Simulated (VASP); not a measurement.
# PW (Pnma) in VASP: single point with r2SCAN

Aim: the single point of PW with r2SCAN.

Program: VASP 6.6.1. These are calculated values, not measurements. Logs are shortened: lines on timing, memory, paths and dates and some standing lists are left out, and cuts for length are marked.

**1. The cell of the first run**

It takes space group Pnma (No. 62, orthorhombic). The conventional cell has a = 5.829 Å, b = 3.302 Å, c = 6.341 Å, α = 90.00°, β = 90.00°, γ = 90.00°. P (site symmetry m) has 6 W at 2.40 to 3.05 Å and 6 P at 3.24 to 3.35 Å within 3.4 Å. W (site symmetry m) has 6 P at 2.40 to 3.05 Å and 6 W at 2.77 to 3.30 Å within 3.4 Å.

**2. Single point, r2SCAN**

The input, POSCAR:

```
PW
1.0
    5.8291265058      0.0000000000      0.0000000000
    0.0000000000      3.3015063190      0.0000000000
    0.0000000000      0.0000000000      6.3409721426
P W
4 4
Direct
    0.8000000000      0.7500000000      0.6200000000
    0.2000000000      0.2500000000      0.3800000000
    0.7000000000      0.2500000000      0.1200000000
    0.3000000000      0.7500000000      0.8800000000
    0.0000000000      0.7500000000      0.1750000000
    0.0000000000      0.2500000000      0.8250000000
    0.5000000000      0.2500000000      0.6750000000
    0.5000000000      0.7500000000      0.3250000000
```

The input, INCAR.step1:

```
  PREC = Accurate
  ENCUT = 520
  ISMEAR = -1
  SIGMA = 0.01
  LREAL = F
  LASPH = T
  NELM = 80
  NBANDS = 48
  GGA = PE
  ALGO = Normal
  EDIFF = 1E-4
  LWAVE = T
  LCHARG = F
```

The input, INCAR.step2:

```
  PREC = Accurate
  ENCUT = 520
  EDIFF = 1E-6
  ISMEAR = -1
  SIGMA = 0.01
  LREAL = F
  LASPH = T
  NELM = 80
  ALGO = Normal
  ISIF = 2
  LWAVE = F
  LCHARG = F
  METAGGA = R2SCAN
  LMIXTAU = T
  NBANDS = 48
  ISTART = 1
```

The input, KPOINTS:

```
regular mesh
0
Gamma
  5 8 5
```

Potentials or basis: VASP PAW PBE potentials, release 64 (P, W_sv).

Launch:

```bash
> cat potpaw_PBE.64/P/POTCAR potpaw_PBE.64/W_sv/POTCAR > POTCAR
> cp INCAR.step1 INCAR
> mpirun -np 1 vasp_std > vasp.out
> cp INCAR.step2 INCAR
> mpirun -np 1 vasp_std > vasp.out
```

OUTCAR:

```text
PREC = Accurate
   ENCUT = 520
   EDIFF = 1E-6
   ISMEAR = -1
   LREAL = F
   LASPH = T
   NELM = 80
   ISIF = 2
   METAGGA = R2SCAN
   ISTART = 1

 ion  position               nearest neighbor table
   1  0.800  0.750  0.620-   6 2.40   6 2.40   7 2.43   7 2.43   8 2.56   5 3.05
   2  0.200  0.250  0.380-   5 2.40   5 2.40   8 2.43   8 2.43   7 2.56   6 3.05
   3  0.700  0.250  0.120-   8 2.40   8 2.40   5 2.43   5 2.43   6 2.56   7 3.05
   4  0.300  0.750  0.880-   7 2.40   7 2.40   6 2.43   6 2.43   5 2.56   8 3.05
   5  0.000  0.750  0.175-   2 2.40   2 2.40   3 2.43   3 2.43   4 2.56   6 2.77   6 2.77   1 3.05
                             8 3.07   8 3.07
   6  0.000  0.250  0.825-   1 2.40   1 2.40   4 2.43   4 2.43   3 2.56   5 2.77   5 2.77   2 3.05
                             7 3.07   7 3.07
   7  0.500  0.250  0.675-   4 2.40   4 2.40   1 2.43   1 2.43   2 2.56   8 2.77   8 2.77   3 3.05
                             6 3.07   6 3.07
   8  0.500  0.750  0.325-   3 2.40   3 2.40   2 2.43   2 2.43   1 2.56   7 2.77   7 2.77   4 3.05
                             5 3.07   5 3.07

  LATTYP: Found a simple orthorhombic cell.
 ALAT       =     3.3015063190
 B/A-ratio  =     1.7655960469
 C/A-ratio  =     1.9206300185

  Lattice vectors:

 A1 = (   0.0000000000,  -3.3015063190,   0.0000000000)
 A2 = (   5.8291265058,   0.0000000000,   0.0000000000)
 A3 = (   0.0000000000,   0.0000000000,   6.3409721426)

Analysis of symmetry for initial positions (statically):
=====================================================================
 Subroutine PRICEL returns:
 Original cell was already a primitive cell.

 Routine SETGRP: Setting up the symmetry group for a
 simple orthorhombic supercell.

 Subroutine GETGRP returns: Found  8 space group operations
 (whereof  2 operations were pure point group operations)
 out of a pool of  8 trial point group operations.

The static configuration has the point symmetry S_2 .
 The point group associated with its full space group is D_2h.

Analysis of symmetry for dynamics (positions and initial velocities):
=====================================================================
 Subroutine PRICEL returns:
 Original cell was already a primitive cell.

 Routine SETGRP: Setting up the symmetry group for a
 simple orthorhombic supercell.

 Subroutine GETGRP returns: Found  8 space group operations
 (whereof  2 operations were pure point group operations)
 out of a pool of  8 trial point group operations.

The dynamic configuration has the point symmetry S_2 .
 The point group associated with its full space group is D_2h.

 Subroutine INISYM returns: Found  8 space group operations
 (whereof  2 operations are pure point group operations),
 and found     1 'primitive' translations

----------------------------------------------------------------------------------------

                                     Primitive cell

  volume of cell :     122.0314

  direct lattice vectors                    reciprocal lattice vectors
     5.829126506  0.000000000  0.000000000     0.171552290  0.000000000  0.000000000
     0.000000000  3.301506319  0.000000000     0.000000000  0.302892045  0.000000000
     0.000000000  0.000000000  6.340972143     0.000000000  0.000000000  0.157704525

  length of vectors
     5.829126506  3.301506319  6.340972143     0.171552290  0.302892045  0.157704525

  position of ions in fractional coordinates (direct lattice)
     0.800000000  0.750000000  0.620000000
     0.200000000  0.250000000  0.380000000
     0.700000000  0.250000000  0.120000000
     0.300000000  0.750000000  0.880000000
     0.000000000  0.750000000  0.175000000
     0.000000000  0.250000000  0.825000000
     0.500000000  0.250000000  0.675000000
     0.500000000  0.750000000  0.325000000

  ion indices of the primitive-cell ions
   primitive index   ion index
                 1           1
                 2           2
                 3           3
                 4           4
                 5           5
                 6           6
                 7           7
                 8           8

----------------------------------------------------------------------------------------

 KPOINTS: regular mesh

Automatic generation of k-mesh.
 Grid dimensions read from file:
 generate k-points for:    5    8    5

 Generating k-lattice:

  Cartesian coordinates                     Fractional coordinates (reciprocal lattice)
     0.034310458  0.000000000  0.000000000     0.200000000  0.000000000  0.000000000
     0.000000000  0.037861506  0.000000000     0.000000000  0.125000000  0.000000000
     0.000000000  0.000000000  0.031540905     0.000000000  0.000000000  0.200000000

  Length of vectors
     0.034310458  0.037861506  0.031540905

  Shift w.r.t. Gamma in fractional coordinates (k-lattice)
     0.000000000  0.000000000  0.000000000

 Subroutine IBZKPT returns following result:
 ===========================================

 Found     45 irreducible k-points:

 Following reciprocal coordinates:
            Coordinates               Weight
  0.000000  0.000000  0.000000      1.000000
  0.200000  0.000000  0.000000      2.000000
  0.400000  0.000000  0.000000      2.000000
  0.000000  0.125000  0.000000      2.000000
  0.200000  0.125000  0.000000      4.000000
  0.400000  0.125000  0.000000      4.000000
[... 16 lines left out ...]
  0.200000  0.250000  0.200000      8.000000
  0.400000  0.250000  0.200000      8.000000
 [... further k-points ...]
   k-points           NKPTS =     45   k-points in BZ     NKDIM =     45   number of bands    NBANDS=     48
   number of dos      NEDOS =    301   number of ions     NIONS =      8
   total plane-waves  NPLWV =  64512
   dimension x,y,z NGX =    48 NGY =   28 NGZ =   48
   dimension x,y,z NGXF=    96 NGYF=   56 NGZF=   96
   ions per type =               4   4
   NGX,Y,Z   is equivalent  to a cutoff of  13.69, 14.10, 12.58 a.u.
   NGXF,Y,Z  is equivalent  to a cutoff of  27.38, 28.20, 25.17 a.u.
 SYSTEM =  unknown system
   PREC   = accura    normal or accurate (medium, high low for compatibility)
   ISTART =      1    job   : 0-new  1-cont  2-samecut
   ICHARG =      0    charge: 1-file 2-atom 10-const
   ISPIN  =      1    spin polarized calculation?
   LNONCOLLINEAR =      F non collinear calculations
   LSORBIT =      F    spin-orbit coupling
   LASPH  =      T    aspherical Exc in radial PAW
   ENCUT  =  520.0 eV  38.22 Ry    6.18 a.u.  10.84  6.14 11.79*2*pi/ulx,y,z
   NELM   =     80;   NELMIN=  2; NELMDL=  0     # of ELM steps
   EDIFF  = 0.1E-05   stopping-criterion for ELM
   LREAL  =      F    real-space projection
   EDIFFG = 0.1E-04   stopping-criterion for IOM
   NSW    =      0    number of steps for IOM
   IBRION =     -1    ionic relax: 0-MD 1-quasi-New 2-CG
   NFREE  =      0    steps in history (QN), initial steepest desc. (CG)
   ISIF   =      2    stress and relaxation
   ISYM   =      2    0-nonsym 1-usesym 2-fastsym
   POTIM  = 0.5000    time-step for ionic-motion
   TEBEG  =    0.0;   TEEND  =   0.0 temperature during run
   PSTRESS=    0.0 pullay stress
   NELECT =      76.0000    total number of electrons
   NUPDOWN=      -1.0000    fix difference up-down
   EMIN   =  10.00;   EMAX   =-10.00  energy-range for DOS
   EFERMI =   0.00;   METHOD = LEGACY
   ISMEAR =    -1;   SIGMA  =   0.01  broadening in eV -4-tet -1-fermi 0-gaus
   EFERMI_NEDOS =   21; number of points for ismear=-14 and -15
   IALGO  =     38    algorithm
   IMIX   =      4    mixing-type and parameters
     AMIX     =   0.40;   BMIX     =  1.00
     AMIX_MAG =   1.60;   BMIX_MAG =  1.00
  volume/ion in A,a.u.               =      15.25       102.94
  Fermi-wavevector in a.u.,A,eV,Ry     =   1.398048  2.641928 26.593122  1.954539
  Thomas-Fermi vector in A             =   2.521245
   LORBIT       =      0    0 simple, 1 ext, 2 COOP (PROOUT), +10 PAW based schemes
   METAGGA = R2SCAN    functional components
   LHFCALC =     F    Hartree Fock is set to
   AEXX    =    0.0000 exact exchange contribution
   IVDW    =     0    specifies the selected vdW correction
   LEPSILON=     F    determine dielectric tensor
   LRPA    =     F    only Hartree local field effects (RPA)
 non-spin polarized calculation
  energy-cutoff  :      520.00
  volume of cell :      122.03
 maximum number of plane-waves:      3310
 NGX is ok and might be reduce to    48
   NGX = 21   NGY = 13   NGZ = 23

 number of electron      75.9999999 magnetization

 Free energy of the ion-electron system (eV)
  ---------------------------------------------------
  ext. energy  EPLUGINS =         0.00000000
  ---------------------------------------------------
  free energy    TOTEN  =      -242.36485924 eV

  energy without entropy =     -242.36269753  energy(sigma->0) =     -242.36377839

 E-fermi :  10.6370     XC(G=0): -13.3281

 val. band max:       10.6303387602   @ k =   0.4000   0.1250   0.2000
 cond. band min:      10.6381776008   @ k =   0.2000   0.1250   0.2000
 fundamental gap:      0.0078388407
 Fermi energy:        10.6369607197

 k-point     1 :       0.0000    0.0000    0.0000
  band No.  band energies     occupation
      1     -65.7241      2.00000
      2     -65.7076      2.00000
      3     -65.6641      2.00000
      4     -65.6476      2.00000
      5     -29.6383      2.00000
      6     -29.6215      2.00000
[... 40 lines left out ...]
     47      13.9177      0.00000
     48      13.9649      0.00000

 k-point     2 :       0.2000    0.0000    0.0000
  band No.  band energies     occupation
      1     -65.7225      2.00000
      2     -65.7091      2.00000
      3     -65.6625      2.00000
      4     -65.6492      2.00000
      5     -29.6338      2.00000
      6     -29.5855      2.00000
[... 40 lines left out ...]
     47      13.6305      0.00000
     48      14.0370      0.00000

 k-point     3 :       0.4000    0.0000    0.0000
  band No.  band energies     occupation
      1     -65.7184      2.00000
      2     -65.7133      2.00000
      3     -65.6584      2.00000
      4     -65.6533      2.00000
      5     -29.6088      2.00000
      6     -29.5780      2.00000
[... 40 lines left out ...]
     47      12.8349      0.00000
     48      14.0525      0.00000

 k-point     4 :       0.0000    0.1250    0.0000
  band No.  band energies     occupation
      1     -65.7210      2.00000
      2     -65.7044      2.00000
      3     -65.6655      2.00000
      4     -65.6491      2.00000
      5     -29.6307      2.00000
      6     -29.6181      2.00000
[... 958 lines left out ...]
     47      14.0936      0.00000
     48      14.5050      0.00000

 k-point    23 :       0.2000    0.2500    0.2000
  band No.  band energies     occupation
      1     -65.7097      2.00000
      2     -65.6991      2.00000
      3     -65.6665      2.00000
      4     -65.6560      2.00000
      5     -29.6161      2.00000
      6     -29.5930      2.00000
[... 40 lines left out ...]
     47      14.1535      0.00000
     48      14.5714      0.00000

 k-point    24 :       0.4000    0.2500    0.2000
  band No.  band energies     occupation
      1     -65.7062      2.00000
      2     -65.7020      2.00000
      3     -65.6636      2.00000
      4     -65.6595      2.00000
      5     -29.5989      2.00000
      6     -29.5846      2.00000
[... 40 lines left out ...]
     47      14.2544      0.00000
     48      14.6472      0.00000

 [... further k-points ...]

------------------------ aborting loop because EDIFF is reached ----------------------------------------

  FORCE on cell =-STRESS in cart. coord.  units (eV):
  Direction    XX          YY          ZZ          XY          YZ          ZX
  --------------------------------------------------------------------------------------
  -------------------------------------------------------------------------------------
  Total        0.7465073      5.3838907      2.2034375      0.0000000      0.0000000      0.0000000
  in kB        9.8010631     70.6863171     28.9294288      0.0000000      0.0000000      0.0000000
  external PRESSURE =      36.4722697 kB  Pullay stress =       0.0000000 kB

 VOLUME and BASIS-vectors are now :
 -----------------------------------------------------------------------------
  energy-cutoff  :      520.00
  volume of cell :      122.03
      direct lattice vectors                 reciprocal lattice vectors
     5.829126506  0.000000000  0.000000000     0.171552290  0.000000000  0.000000000
     0.000000000  3.301506319  0.000000000     0.000000000  0.302892045  0.000000000
     0.000000000  0.000000000  6.340972143     0.000000000  0.000000000  0.157704525

 POSITION                                       TOTAL-FORCE (eV/Angst)
 -----------------------------------------------------------------------------------
      4.66330      2.47613      3.93140        -0.711771      0.000000     -2.425836
      1.16583      0.82538      2.40957         0.711771      0.000000      2.425836
      4.08039      0.82538      0.76092         0.711771      0.000000     -2.425836
      1.74874      2.47613      5.58006        -0.711771     -0.000000      2.425836
      0.00000      2.47613      1.10967        -0.209985      0.000000      0.083024
      0.00000      0.82538      5.23130         0.209985     -0.000000     -0.083024
      2.91456      0.82538      4.28016         0.209985     -0.000000      0.083024
      2.91456      2.47613      2.06082        -0.209985      0.000000     -0.083024
 -----------------------------------------------------------------------------------
    total drift:                                0.000000     -0.000000     -0.000000

  FREE ENERGIE OF THE ION-ELECTRON SYSTEM (eV)
  ---------------------------------------------------
  free  energy   TOTEN  =      -242.3648592371 eV

  energy  without entropy=     -242.3626975333  energy(sigma->0) =     -242.36377839
```

Run time: 18 min. Hardware: 1 thread of Intel Xeon 8259CL, shared host; peak memory 0.38 GiB.

Results:

- Free energy: -242.3649 eV
- Pressure: 3.6 GPa
- Largest force: 2.528 eV/Å
- Band gap on the k mesh: zero (bands 38 and 39 overlap by 1.44 eV)

Forces in eV/Å, atoms in the order of the input:
```
P   -0.712  0.000 -2.426
P    0.712  0.000  2.426
P    0.712  0.000 -2.426
P   -0.712  0.000  2.426
W   -0.210  0.000  0.083
W    0.210  0.000 -0.083
W    0.210  0.000  0.083
W   -0.210  0.000 -0.083
```

Levels at points of the mesh, in eV from the Fermi level:
```csv
k point,band 34,band 35,band 36,band 37,band 38,band 39,band 40,band 41,band 42,band 43
"(0.00, 0.00, 0.00)",-1.71,-1.69,-1.47,-1.20,-0.70,-0.68,-0.29,0.81,1.10,1.25
"(0.00, 0.50, 0.00)",-2.68,-2.02,-2.02,-0.42,-0.42,-0.38,-0.38,1.56,1.56,2.18
```

Caveat: the stress differs along the axes, from 1 to 7 GPa; the PAW data sets were made with another functional, which shifts forces and pressure a little; spin-orbit coupling is left out, which moves the levels of the heavy elements.
